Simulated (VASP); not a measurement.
Energy against volume of ZnS (zinc blende). Level of theory: TPSS meta-GGA, VASP's PBE PAW potentials (set 64) (plane waves; VASP 6.6.1).

| V (Å³/atom) | E (eV/atom) |
|---|---|
| 18.781 | -9.94761 |
| 19.380 | -9.96422 |
| 19.980 | -9.96990 |
| 20.579 | -9.96819 |
| 21.178 | -9.95951 |

Problem. Fit a third-order Birch-Murnaghan equation of state.

Solution. 
```
Item                                            Result
---------------------------------------  -------------
volume per atom                          20.10 Å³/atom
bulk modulus                                  69.2 GPa
pressure derivative of the bulk modulus           7.24
lattice constant a                             5.438 Å
```

Measured: bulk modulus 77.1 GPa (computed value off by -10.2 %), as given by Cormac Toher et al., Physical Review Materials (2017), arXiv:1611.05714; a 5.410 Å (computed value off by +0.5 %), as given by Martin Albrecht et al., Physical review. B, Condensed matter (1997), arXiv:cond-mat/9706128. The calculation is for a static lattice, while the measured bulk modulus, a hold thermal and zero-point effects. These expand and soften the lattice, so they don't explain a static result that is already larger and softer than measured.

The five energies scatter about the fitted curve by 0.14 meV/atom (rms). With four fitted parameters, that leaves the pressure derivative poorly determined: 7.24 is a result of this fit, not a reliable property of ZnS.

The compound is ZnS in the zinc blende structure. It was relaxed first.
